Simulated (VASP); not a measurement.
# Cs3Li (I4/mmm) in VASP: single point with PBEsol

Aim: the single point of Cs3Li with PBEsol.

All numbers are computed with VASP 6.6.1; they aren't measurements. Logs are shortened: lines on timing, memory, paths and dates and some standing lists are left out, and cuts for length are marked.

## Step 1: The cell of the first run

The structure is tetragonal, space group I4/mmm (No. 139). The conventional cell has a = 6.970 Å, b = 6.970 Å, c = 13.716 Å, α = 90.00°, β = 90.00°, γ = 90.00°.

## Step 2: Single point, PBEsol (Rb replaced by Cs, lengths x 1.055, strained)

INCAR

```
PREC = Accurate
ENCUT = 520
EDIFF = 1E-7
ISMEAR = 0
SIGMA = 0.1
LREAL = False
LASPH = True
NELM = 100
ALGO = Normal
ISIF = 2
LWAVE = False
LCHARG = True
GGA = PS
LELF = True
LVHAR = True
NBANDS = 23
```

KPOINTS

```
Automatic mesh
0
Gamma
  8 8 8
```

POSCAR

```
Cs3Li
1.0
   -3.4851324774      3.4851324774      6.8578151320
    3.4851324774     -3.4851324774      6.8578151320
    3.4851324774      3.4851324774     -6.8578151320
Cs Li
3 1
Direct
    0.7500000000      0.2500000000      0.5000000000
    0.2500000000      0.7500000000      0.5000000000
    0.5000000000      0.5000000000      0.0000000000
    0.0000000000      0.0000000000      0.0000000000
```

Potentials or basis: VASP PAW PBE potentials, release 64 (Cs_sv, Li_sv).

On the command line:

```bash
$ cat potpaw_PBE.64/Cs_sv/POTCAR potpaw_PBE.64/Li_sv/POTCAR > POTCAR
$ mpirun -np 1 vasp_std > vasp.out
```

OUTCAR:

```text
PREC = Accurate
   ENCUT = 520
   EDIFF = 1E-7
   ISMEAR = 0
   LREAL = False
   LASPH = True
   NELM = 100
   ISIF = 2
   GGA = PS

 ion  position               nearest neighbor table
   1  0.750  0.250  0.500-
   2  0.250  0.750  0.500-
   3  0.500  0.500  0.000-
   4  0.000  0.000  0.000-

  LATTYP: Found a body centered tetragonal cell.
 ALAT       =     6.9702649548
 C/A-ratio  =     1.9677344194

  Lattice vectors:

 A1 = (  -3.4851324774,   3.4851324774,   6.8578151320)
 A2 = (   3.4851324774,  -3.4851324774,   6.8578151320)
 A3 = (   3.4851324774,   3.4851324774,  -6.8578151320)

Analysis of symmetry for initial positions (statically):
=====================================================================
 Subroutine PRICEL returns:
 Original cell was already a primitive cell.

 Routine SETGRP: Setting up the symmetry group for a
 body centered tetragonal supercell.

 Subroutine GETGRP returns: Found 16 space group operations
 (whereof 16 operations were pure point group operations)
 out of a pool of 16 trial point group operations.

The static configuration has the point symmetry D_4h.

Analysis of symmetry for dynamics (positions and initial velocities):
=====================================================================
 Subroutine PRICEL returns:
 Original cell was already a primitive cell.

 Routine SETGRP: Setting up the symmetry group for a
 body centered tetragonal supercell.

 Subroutine GETGRP returns: Found 16 space group operations
 (whereof 16 operations were pure point group operations)
 out of a pool of 16 trial point group operations.

The dynamic configuration has the point symmetry D_4h.

 Subroutine INISYM returns: Found 16 space group operations
 (whereof 16 operations are pure point group operations),
 and found     1 'primitive' translations

----------------------------------------------------------------------------------------

                                     Primitive cell

  volume of cell :     333.1842

  direct lattice vectors                    reciprocal lattice vectors
    -3.485132477  3.485132477  6.857815132     0.000000000  0.143466569  0.072909519
     3.485132477 -3.485132477  6.857815132     0.143466569  0.000000000  0.072909519
     3.485132477  3.485132477 -6.857815132     0.143466569  0.143466569  0.000000000

  length of vectors
     8.445230912  8.445230912  8.445230912     0.160929967  0.160929967  0.202892368

  position of ions in fractional coordinates (direct lattice)
     0.750000000  0.250000000  0.500000000
     0.250000000  0.750000000  0.500000000
     0.500000000  0.500000000  0.000000000
     0.000000000  0.000000000  0.000000000

  ion indices of the primitive-cell ions
   primitive index   ion index
                 1           1
                 2           2
                 3           3
                 4           4

----------------------------------------------------------------------------------------

 KPOINTS: Automatic mesh

Automatic generation of k-mesh.
 Grid dimensions read from file:
 generate k-points for:    8    8    8

 Generating k-lattice:

  Cartesian coordinates                     Fractional coordinates (reciprocal lattice)
     0.000000000  0.017933321  0.009113690     0.125000000 -0.000000000  0.000000000
     0.017933321  0.000000000  0.009113690    -0.000000000  0.125000000  0.000000000
     0.017933321  0.017933321  0.000000000     0.000000000  0.000000000  0.125000000

  Length of vectors
     0.020116246  0.020116246  0.025361546

  Shift w.r.t. Gamma in fractional coordinates (k-lattice)
     0.000000000  0.000000000  0.000000000

 Subroutine IBZKPT returns following result:
 ===========================================

 Found     59 irreducible k-points:

 Following reciprocal coordinates:
            Coordinates               Weight
  0.000000  0.000000  0.000000      1.000000
  0.125000 -0.000000  0.000000      8.000000
  0.250000 -0.000000  0.000000      8.000000
  0.375000 -0.000000  0.000000      8.000000
  0.500000 -0.000000  0.000000      4.000000
  0.125000  0.125000  0.000000      8.000000
[... 16 lines left out ...]
  0.250000  0.125000  0.125000     16.000000
  0.375000  0.125000  0.125000      8.000000
 [... further k-points ...]
   k-points           NKPTS =     59   k-points in BZ     NKDIM =     59   number of bands    NBANDS=     23
   number of dos      NEDOS =    301   number of ions     NIONS =      4
   total plane-waves  NPLWV = 262144
   dimension x,y,z NGX =    64 NGY =   64 NGZ =   64
   dimension x,y,z NGXF=   128 NGYF=  128 NGZF=  128
   ions per type =               3   1
   NGX,Y,Z   is equivalent  to a cutoff of  12.60, 12.60, 12.60 a.u.
   NGXF,Y,Z  is equivalent  to a cutoff of  25.20, 25.20, 25.20 a.u.
 SYSTEM =  unknown system
   PREC   = accura    normal or accurate (medium, high low for compatibility)
   ISTART =      0    job   : 0-new  1-cont  2-samecut
   ICHARG =      2    charge: 1-file 2-atom 10-const
   ISPIN  =      1    spin polarized calculation?
   LNONCOLLINEAR =      F non collinear calculations
   LSORBIT =      F    spin-orbit coupling
   LASPH  =      T    aspherical Exc in radial PAW
   ENCUT  =  520.0 eV  38.22 Ry    6.18 a.u.  15.70 15.70 15.70*2*pi/ulx,y,z
   NELM   =    100;   NELMIN=  2; NELMDL= -5     # of ELM steps
   EDIFF  = 0.1E-06   stopping-criterion for ELM
   LREAL  =      F    real-space projection
   EDIFFG = 0.1E-05   stopping-criterion for IOM
   NSW    =      0    number of steps for IOM
   IBRION =     -1    ionic relax: 0-MD 1-quasi-New 2-CG
   NFREE  =      0    steps in history (QN), initial steepest desc. (CG)
   ISIF   =      2    stress and relaxation
   ISYM   =      2    0-nonsym 1-usesym 2-fastsym
   POTIM  = 0.5000    time-step for ionic-motion
   TEBEG  =    0.0;   TEEND  =   0.0 temperature during run
   PSTRESS=    0.0 pullay stress
   NELECT =      30.0000    total number of electrons
   NUPDOWN=      -1.0000    fix difference up-down
   EMIN   =  10.00;   EMAX   =-10.00  energy-range for DOS
   EFERMI =   0.00;   METHOD = LEGACY
   ISMEAR =     0;   SIGMA  =   0.10  broadening in eV -4-tet -1-fermi 0-gaus
   EFERMI_NEDOS =   21; number of points for ismear=-14 and -15
   IALGO  =     38    algorithm
   IMIX   =      4    mixing-type and parameters
     AMIX     =   0.40;   BMIX     =  1.00
     AMIX_MAG =   1.60;   BMIX_MAG =  1.00
  volume/ion in A,a.u.               =      83.30       562.11
  Fermi-wavevector in a.u.,A,eV,Ry     =   0.733760  1.386605  7.325420  0.538403
  Thomas-Fermi vector in A             =   1.826547
   LORBIT       =      0    0 simple, 1 ext, 2 COOP (PROOUT), +10 PAW based schemes
   GGA     = PS    functional components
   LHFCALC =     F    Hartree Fock is set to
   AEXX    =    0.0000 exact exchange contribution
   IVDW    =     0    specifies the selected vdW correction
   LEPSILON=     F    determine dielectric tensor
   LRPA    =     F    only Hartree local field effects (RPA)
 non-spin polarized calculation
 Gauss-broadening in eV      SIGMA  =   0.10
  energy-cutoff  :      520.00
  volume of cell :      333.18
 maximum number of plane-waves:      9016
   NGX = 31   NGY = 31   NGZ = 31

 number of electron      29.9999995 magnetization

 Free energy of the ion-electron system (eV)
  ---------------------------------------------------
  ext. energy  EPLUGINS =         0.00000000
  ---------------------------------------------------
  free energy    TOTEN  =        -4.28117281 eV

  energy without entropy =       -4.26378491  energy(sigma->0) =       -4.27247886

 E-fermi :   0.5534     XC(G=0):  -5.8821

 val. band max:        0.5363111979   @ k =  -0.3750   0.5000   0.2500
 cond. band min:       0.5561396199   @ k =  -0.2500   0.5000   0.2500
 fundamental gap:      0.0198284220
 Fermi energy:         0.5534144780

 k-point     1 :       0.0000    0.0000    0.0000
  band No.  band energies     occupation
      1     -46.8153      2.00000
      2     -23.2360      2.00000
      3     -23.1656      2.00000
      4     -23.1514      2.00000
      5     -10.1570      2.00000
      6     -10.0507      2.00000
[... 15 lines left out ...]
     22       2.4316      0.00000
     23       2.4316      0.00000

 k-point     2 :       0.1250   -0.0000    0.0000
  band No.  band energies     occupation
      1     -46.8153      2.00000
      2     -23.2357      2.00000
      3     -23.1652      2.00000
      4     -23.1521      2.00000
      5     -10.1565      2.00000
      6     -10.0519      2.00000
[... 15 lines left out ...]
     22       2.3707      0.00000
     23       2.4102      0.00000

 k-point     3 :       0.2500   -0.0000    0.0000
  band No.  band energies     occupation
      1     -46.8153      2.00000
      2     -23.2350      2.00000
      3     -23.1641      2.00000
      4     -23.1538      2.00000
      5     -10.1526      2.00000
      6     -10.0565      2.00000
[... 15 lines left out ...]
     22       2.3963      0.00000
     23       2.4073      0.00000

 k-point     4 :       0.3750   -0.0000    0.0000
  band No.  band energies     occupation
      1     -46.8153      2.00000
      2     -23.2344      2.00000
      3     -23.1621      2.00000
      4     -23.1565      2.00000
      5     -10.1451      2.00000
      6     -10.0610      2.00000
[... 15 lines left out ...]
     22       2.4782      0.00000
     23       2.6067      0.00000

 k-point     5 :       0.5000   -0.0000    0.0000
  band No.  band energies     occupation
      1     -46.8153      2.00000
      2     -23.2341      2.00000
      3     -23.1597      2.00000
      4     -23.1591      2.00000
      5     -10.1411      2.00000
      6     -10.0603      2.00000
[... 434 lines left out ...]
 k-point    22 :       0.1250    0.1250    0.1250
  band No.  band energies     occupation
      1     -46.8153      2.00000
      2     -23.2345      2.00000
      3     -23.1628      2.00000
      4     -23.1555      2.00000
      5     -10.1675      2.00000
      6     -10.0595      2.00000
[... 15 lines left out ...]
     22       2.5518      0.00000
     23       2.6468      0.00000

 k-point    23 :       0.2500    0.1250    0.1250
  band No.  band energies     occupation
      1     -46.8153      2.00000
      2     -23.2340      2.00000
      3     -23.1614      2.00000
      4     -23.1574      2.00000
      5     -10.1683      2.00000
      6     -10.0698      2.00000
[... 15 lines left out ...]
     22       2.6263      0.00000
     23       2.8104      0.00000

 k-point    24 :       0.3750    0.1250    0.1250
  band No.  band energies     occupation
      1     -46.8153      2.00000
      2     -23.2338      2.00000
      3     -23.1597      2.00000
      4     -23.1594      2.00000
      5     -10.1672      2.00000
      6     -10.0731      2.00000
[... 15 lines left out ...]
     22       2.7003      0.00000
     23       2.9428      0.00000

 [... further k-points ...]

------------------------ aborting loop because EDIFF is reached ----------------------------------------

  FORCE on cell =-STRESS in cart. coord.  units (eV):
  Direction    XX          YY          ZZ          XY          YZ          ZX
  --------------------------------------------------------------------------------------
  -------------------------------------------------------------------------------------
  Total       -0.3180091     -0.3180091     -0.5169997      0.0000000     -0.0000000      0.0000000
  in kB       -1.5292052     -1.5292052     -2.4860880      0.0000000     -0.0000000      0.0000000
  external PRESSURE =      -1.8481661 kB  Pullay stress =       0.0000000 kB

 VOLUME and BASIS-vectors are now :
 -----------------------------------------------------------------------------
  energy-cutoff  :      520.00
  volume of cell :      333.18
      direct lattice vectors                 reciprocal lattice vectors
    -3.485132477  3.485132477  6.857815132     0.000000000  0.143466569  0.072909519
     3.485132477 -3.485132477  6.857815132     0.143466569  0.000000000  0.072909519
     3.485132477  3.485132477 -6.857815132     0.143466569  0.143466569  0.000000000

 POSITION                                       TOTAL-FORCE (eV/Angst)
 -----------------------------------------------------------------------------------
      0.00000      3.48513      3.42891         0.000000      0.000000     -0.000000
      3.48513      0.00000      3.42891        -0.000000     -0.000000     -0.000000
      0.00000      0.00000      6.85782        -0.000000     -0.000000      0.000000
      0.00000      0.00000      0.00000        -0.000000     -0.000000      0.000000
 -----------------------------------------------------------------------------------
    total drift:                               -0.000000     -0.000000     -0.000000

  FREE ENERGIE OF THE ION-ELECTRON SYSTEM (eV)
  ---------------------------------------------------
  free  energy   TOTEN  =        -4.2811728119 eV

  energy  without entropy=       -4.2637849116  energy(sigma->0) =       -4.27247886
```

Wall time 9.9 min (1 thread of Intel Xeon Platinum 8259CL at 2.50GHz (Skylake/Cascade Lake), shared host); peak memory 0.79 GiB.

What came out:

```yaml
Free_energy: -4.2812 eV
Band_gap_on_the_k_mesh: zero (bands 15 and 16 overlap by 0.78 eV)
```

Caveat: the cell differs from its parent crystal (Rb replaced by Cs, lengths x 1.055, strained); the cutoff is under 1.25 times the usual one of these potentials, so pressure, stress and relaxed cells hold a basis-set (Pulay) error; the PAW data sets were made with another functional, which shifts forces and pressure a little; spin-orbit coupling is left out, which moves the levels of the heavy elements.
